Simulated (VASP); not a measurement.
# TiAu (Pm-3m) in VASP: single point with PBEsol

Aim: the single point of TiAu with PBEsol.

All numbers are computed with VASP 6.6.1; they aren't measurements. Logs are shortened: lines on timing, memory, paths and dates and some standing lists are left out, and cuts for length are marked.

**1. The cell of the first run**

Symmetry: Pm-3m, No. 221, cubic system. The conventional cell has a = 3.254 Å, b = 3.254 Å, c = 3.254 Å, α = 90.00°, β = 90.00°, γ = 90.00°. Within 3.7 Å of Ti (site symmetry m-3m) lie 8 Au at 2.82 Å and 6 Ti at 3.25 Å. Within 3.7 Å of Au (site symmetry m-3m) lie 8 Ti at 2.82 Å and 6 Au at 3.25 Å.

**2. Single point, PBEsol, collinear spin**

POSCAR

```
TiAu
1.0
    3.2540000000      0.0000000000      0.0000000000
    0.0000000000      3.2540000000      0.0000000000
    0.0000000000      0.0000000000      3.2540000000
Ti Au
1 1
Direct
    0.5000000000      0.5000000000      0.5000000000
    0.0000000000      0.0000000000      0.0000000000
```

INCAR.step1

```
SYSTEM = TiAu
  PREC = Accurate
  ENCUT = 520
  EDIFF = 1E-6
  ISMEAR = -1
  SIGMA = 0.05
  LREAL = .False.
  LASPH = .True.
  NELM = 150
  ALGO = Normal
  ISIF = 2
  LWAVE = .False.
  LCHARG = .True.
  ISPIN = 2
  MAGMOM = 0.5 0
  LMAXMIX = 4
  GGA = PS
  NBANDS = 22
```

KPOINTS.step1

```
Automatic mesh
0
Gamma
  10 10 10
  0 0 0
```

INCAR.step2

```
SYSTEM = TiAu
  PREC = Accurate
  ENCUT = 520
  EDIFF = 1E-6
  ISMEAR = -5
  SIGMA = 0.05
  LREAL = .False.
  LASPH = .True.
  NELM = 150
  ALGO = Normal
  ISIF = 2
  LWAVE = .False.
  LCHARG = .False.
  ISPIN = 2
  MAGMOM = 0.5 0
  LORBIT = 10
  LMAXMIX = 4
  GGA = PS
  NBANDS = 22
  NEDOS = 2001
  ICHARG = 11
```

KPOINTS.step2

```
Automatic mesh
0
Gamma
  15 15 15
  0 0 0
```

Potentials or basis: VASP PAW PBE potentials, release 64 (Ti_sv, Au).

Run with:

```bash
cat potpaw_PBE.64/Ti_sv/POTCAR potpaw_PBE.64/Au/POTCAR > POTCAR
cp INCAR.step1 INCAR
cp KPOINTS.step1 KPOINTS
mpirun -np 1 vasp_std > vasp.out
cp INCAR.step2 INCAR
cp KPOINTS.step2 KPOINTS
mpirun -np 1 vasp_std > vasp.out
```

OUTCAR:

```text
SYSTEM = TiAu
   PREC = Accurate
   ENCUT = 520
   EDIFF = 1E-6
   ISMEAR = -5
   LREAL = .False.
   LASPH = .True.
   NELM = 150
   ISIF = 2
   ISPIN = 2
   LORBIT = 10
   GGA = PS
   ICHARG = 11

 ion  position               nearest neighbor table
   1  0.500  0.500  0.500-   2 2.82   2 2.82   2 2.82   2 2.82   2 2.82   2 2.82   2 2.82   2 2.82

   2  0.000  0.000  0.000-   1 2.82   1 2.82   1 2.82   1 2.82   1 2.82   1 2.82   1 2.82   1 2.82

  LATTYP: Found a simple cubic cell.
 ALAT       =     3.2540000000

  Lattice vectors:

 A1 = (   3.2540000000,   0.0000000000,   0.0000000000)
 A2 = (   0.0000000000,   3.2540000000,   0.0000000000)
 A3 = (   0.0000000000,   0.0000000000,   3.2540000000)

Analysis of symmetry for initial positions (statically):
=====================================================================
 Subroutine PRICEL returns:
 Original cell was already a primitive cell.

 Routine SETGRP: Setting up the symmetry group for a
 simple cubic supercell.

 Subroutine GETGRP returns: Found 48 space group operations
 (whereof 48 operations were pure point group operations)
 out of a pool of 48 trial point group operations.

The static configuration has the point symmetry O_h .

Analysis of symmetry for dynamics (positions and initial velocities):
=====================================================================
 Subroutine PRICEL returns:
 Original cell was already a primitive cell.

 Routine SETGRP: Setting up the symmetry group for a
 simple cubic supercell.

 Subroutine GETGRP returns: Found 48 space group operations
 (whereof 48 operations were pure point group operations)
 out of a pool of 48 trial point group operations.

The dynamic configuration has the point symmetry O_h .

Analysis of structural, dynamic, and magnetic symmetry:
=====================================================================
 Subroutine PRICEL returns:
 Original cell was already a primitive cell.

 Routine SETGRP: Setting up the symmetry group for a
 simple cubic supercell.

 Subroutine GETGRP returns: Found 48 space group operations
 (whereof 48 operations were pure point group operations)
 out of a pool of 48 trial point group operations.

The overall configuration has the point symmetry O_h .

 Subroutine INISYM returns: Found 48 space group operations
 (whereof 48 operations are pure point group operations),
 and found     1 'primitive' translations

----------------------------------------------------------------------------------------

                                     Primitive cell

  volume of cell :      34.4550

  direct lattice vectors                    reciprocal lattice vectors
     3.254000000  0.000000000  0.000000000     0.307314075  0.000000000  0.000000000
     0.000000000  3.254000000  0.000000000     0.000000000  0.307314075  0.000000000
     0.000000000  0.000000000  3.254000000     0.000000000  0.000000000  0.307314075

  length of vectors
     3.254000000  3.254000000  3.254000000     0.307314075  0.307314075  0.307314075

  position of ions in fractional coordinates (direct lattice)
     0.500000000  0.500000000  0.500000000
     0.000000000  0.000000000  0.000000000

  ion indices of the primitive-cell ions
   primitive index   ion index
                 1           1
                 2           2

----------------------------------------------------------------------------------------

 KPOINTS: Automatic mesh

Automatic generation of k-mesh.
 Grid dimensions read from file:
 generate k-points for:   15   15   15

 Generating k-lattice:

  Cartesian coordinates                     Fractional coordinates (reciprocal lattice)
     0.020487605  0.000000000  0.000000000     0.066666667  0.000000000  0.000000000
     0.000000000  0.020487605  0.000000000     0.000000000  0.066666667  0.000000000
     0.000000000  0.000000000  0.020487605     0.000000000  0.000000000  0.066666667

  Length of vectors
     0.020487605  0.020487605  0.020487605

  Shift w.r.t. Gamma in fractional coordinates (k-lattice)
     0.000000000  0.000000000  0.000000000

 TETIRR: Found   1667 inequivalent tetrahedra from    20250

 Subroutine IBZKPT returns following result:
 ===========================================

 Found    120 irreducible k-points:

 Following reciprocal coordinates:
            Coordinates               Weight
  0.000000  0.000000  0.000000      1.000000
  0.066667  0.000000  0.000000      6.000000
  0.133333  0.000000  0.000000      6.000000
  0.200000  0.000000  0.000000      6.000000
  0.266667  0.000000  0.000000      6.000000
  0.333333  0.000000  0.000000      6.000000
[... 16 lines left out ...]
  0.266667  0.200000  0.000000     24.000000
  0.333333  0.200000  0.000000     24.000000
 [... further k-points ...]
   k-points           NKPTS =    120   k-points in BZ     NKDIM =    120   number of bands    NBANDS=     22
   number of dos      NEDOS =   2001   number of ions     NIONS =      2
   total plane-waves  NPLWV =  13824
   dimension x,y,z NGX =    24 NGY =   24 NGZ =   24
   dimension x,y,z NGXF=    48 NGYF=   48 NGZF=   48
   ions per type =               1   1
   NGX,Y,Z   is equivalent  to a cutoff of  12.26, 12.26, 12.26 a.u.
   NGXF,Y,Z  is equivalent  to a cutoff of  24.52, 24.52, 24.52 a.u.
 SYSTEM =  TiAu
   PREC   = accura    normal or accurate (medium, high low for compatibility)
   ISTART =      0    job   : 0-new  1-cont  2-samecut
   ICHARG =     11    charge: 1-file 2-atom 10-const
   ISPIN  =      2    spin polarized calculation?
   LNONCOLLINEAR =      F non collinear calculations
   LSORBIT =      F    spin-orbit coupling
   LASPH  =      T    aspherical Exc in radial PAW
   ENCUT  =  520.0 eV  38.22 Ry    6.18 a.u.   6.05  6.05  6.05*2*pi/ulx,y,z
   NELM   =    150;   NELMIN=  2; NELMDL=  0     # of ELM steps
   EDIFF  = 0.1E-05   stopping-criterion for ELM
   LREAL  =      F    real-space projection
   EDIFFG = 0.1E-04   stopping-criterion for IOM
   NSW    =      0    number of steps for IOM
   IBRION =     -1    ionic relax: 0-MD 1-quasi-New 2-CG
   NFREE  =      0    steps in history (QN), initial steepest desc. (CG)
   ISIF   =      2    stress and relaxation
   ISYM   =      2    0-nonsym 1-usesym 2-fastsym
   POTIM  = 0.5000    time-step for ionic-motion
   TEBEG  =    0.0;   TEEND  =   0.0 temperature during run
   PSTRESS=    0.0 pullay stress
   NELECT =      23.0000    total number of electrons
   NUPDOWN=      -1.0000    fix difference up-down
   EMIN   =  10.00;   EMAX   =-10.00  energy-range for DOS
   EFERMI =   0.00;   METHOD = LEGACY
   ISMEAR =    -5;   SIGMA  =   0.05  broadening in eV -4-tet -1-fermi 0-gaus
   EFERMI_NEDOS =   21; number of points for ismear=-14 and -15
   IALGO  =     38    algorithm
   IMIX   =      4    mixing-type and parameters
     AMIX     =   0.40;   BMIX     =  1.00
     AMIX_MAG =   1.60;   BMIX_MAG =  1.00
  volume/ion in A,a.u.               =      17.23       116.26
  Fermi-wavevector in a.u.,A,eV,Ry     =   1.430759  2.703743 27.852106  2.047072
  Thomas-Fermi vector in A             =   2.550570
   LORBIT       =     10    0 simple, 1 ext, 2 COOP (PROOUT), +10 PAW based schemes
   GGA     = PS    functional components
   LHFCALC =     F    Hartree Fock is set to
   AEXX    =    0.0000 exact exchange contribution
   IVDW    =     0    specifies the selected vdW correction
   LEPSILON=     F    determine dielectric tensor
   LRPA    =     F    only Hartree local field effects (RPA)
 spin polarized calculation
 Fermi weights with tetrahedron method with Bloechl corrections
  energy-cutoff  :      520.00
  volume of cell :       34.46
 maximum number of plane-waves:       948

 number of electron      23.0000003 magnetization       0.7825852

 Free energy of the ion-electron system (eV)
  ---------------------------------------------------
  ext. energy  EPLUGINS =         0.00000000
  ---------------------------------------------------
  free energy    TOTEN  =       -12.93554160 eV

  energy without entropy =      -12.93554160  energy(sigma->0) =      -12.93554160

 E-fermi :   9.1259     XC(G=0): -12.2528

 val. band max:        9.1482071556   @ k =   0.2667   0.2667   0.0000
 cond. band min:       9.1014100179   @ k =   0.3333   0.0667   0.0000
 fundamental gap:     -0.0467971377
 Fermi energy:         9.1258529672

 spin component 1

 k-point     1 :       0.0000    0.0000    0.0000
  band No.  band energies     occupation
      1     -48.3133      1.00000
      2     -24.5916      1.00000
      3     -24.5916      1.00000
      4     -24.5916      1.00000
      5       0.3964      1.00000
      6       2.9041      1.00000
[... 14 lines left out ...]
     21      23.6237      0.00000
     22      25.5209      0.00000
[... 552 lines left out ...]
  band No.  band energies     occupation
      1     -48.3014      1.00000
      2     -24.6842      1.00000
      3     -24.6278      1.00000
      4     -24.5820      1.00000
      5       2.4045      1.00000
      6       3.4995      1.00000
[... 14 lines left out ...]
     21      23.5696      0.00000
     22      26.3591      0.00000

 [... further k-points ...]

 spin component 2

 k-point     1 :       0.0000    0.0000    0.0000
  band No.  band energies     occupation
      1     -47.7854      1.00000
      2     -24.0616      1.00000
      3     -24.0616      1.00000
      4     -24.0616      1.00000
      5       0.5789      1.00000
      6       3.0329      1.00000
[... 14 lines left out ...]
     21      24.0036      0.00000
     22      25.7098      0.00000
[... 552 lines left out ...]
  band No.  band energies     occupation
      1     -47.7736      1.00000
      2     -24.1539      1.00000
      3     -24.0974      1.00000
      4     -24.0518      1.00000
      5       2.5498      1.00000
      6       3.6114      1.00000
[... 14 lines left out ...]
     21      23.8729      0.00000
     22      26.5760      0.00000

 [... further k-points ...]

------------------------ aborting loop because EDIFF is reached ----------------------------------------

  FORCE on cell =-STRESS in cart. coord.  units (eV):
  Direction    XX          YY          ZZ          XY          YZ          ZX
  --------------------------------------------------------------------------------------
  -------------------------------------------------------------------------------------
  Total       -0.9127752     -0.9127752     -0.9127752      0.0000000      0.0000000     -0.0000000
  in kB      -42.4445357    -42.4445357    -42.4445357      0.0000000      0.0000000     -0.0000000
  external PRESSURE =     -42.4445357 kB  Pullay stress =       0.0000000 kB

 VOLUME and BASIS-vectors are now :
 -----------------------------------------------------------------------------
  energy-cutoff  :      520.00
  volume of cell :       34.46
      direct lattice vectors                 reciprocal lattice vectors
     3.254000000  0.000000000  0.000000000     0.307314075  0.000000000  0.000000000
     0.000000000  3.254000000  0.000000000     0.000000000  0.307314075  0.000000000
     0.000000000  0.000000000  3.254000000     0.000000000  0.000000000  0.307314075

 POSITION                                       TOTAL-FORCE (eV/Angst)
 -----------------------------------------------------------------------------------
      1.62700      1.62700      1.62700         0.000000      0.000000      0.000000
      0.00000      0.00000      0.00000         0.000000      0.000000      0.000000
 -----------------------------------------------------------------------------------
    total drift:                                0.000000      0.000000     -0.000000

  FREE ENERGIE OF THE ION-ELECTRON SYSTEM (eV)
  ---------------------------------------------------
  free  energy   TOTEN  =       -12.9355416025 eV

  energy  without entropy=      -12.9355416025  energy(sigma->0) =      -12.93554160

 total charge

# of ion       s       p       d       tot
------------------------------------------
    1        2.186   6.119   1.801  10.106
    2        0.727   0.465   8.599   9.792
--------------------------------------------------
tot          2.913   6.585  10.400  19.898

 magnetization (x)

# of ion       s       p       d       tot
------------------------------------------
    1        0.004   0.015   0.568   0.587
    2       -0.007   0.020   0.061   0.074
--------------------------------------------------
tot         -0.003   0.035   0.629   0.661
```

It took 73 s on 1 thread of AMD EPYC 9R45 (Zen 5), shared host; peak memory 0.22 GiB.

Results:

* Net moment: 0.78 μB per cell
* Site moments: Ti +0.59; Au +0.07 μB
* Valence electrons inside the program's atomic spheres: Ti 10.11; Au 9.79

Caveat: the PAW data sets were made with another functional, which shifts forces and pressure a little; spin-orbit coupling is left out, which moves the levels of the heavy elements.
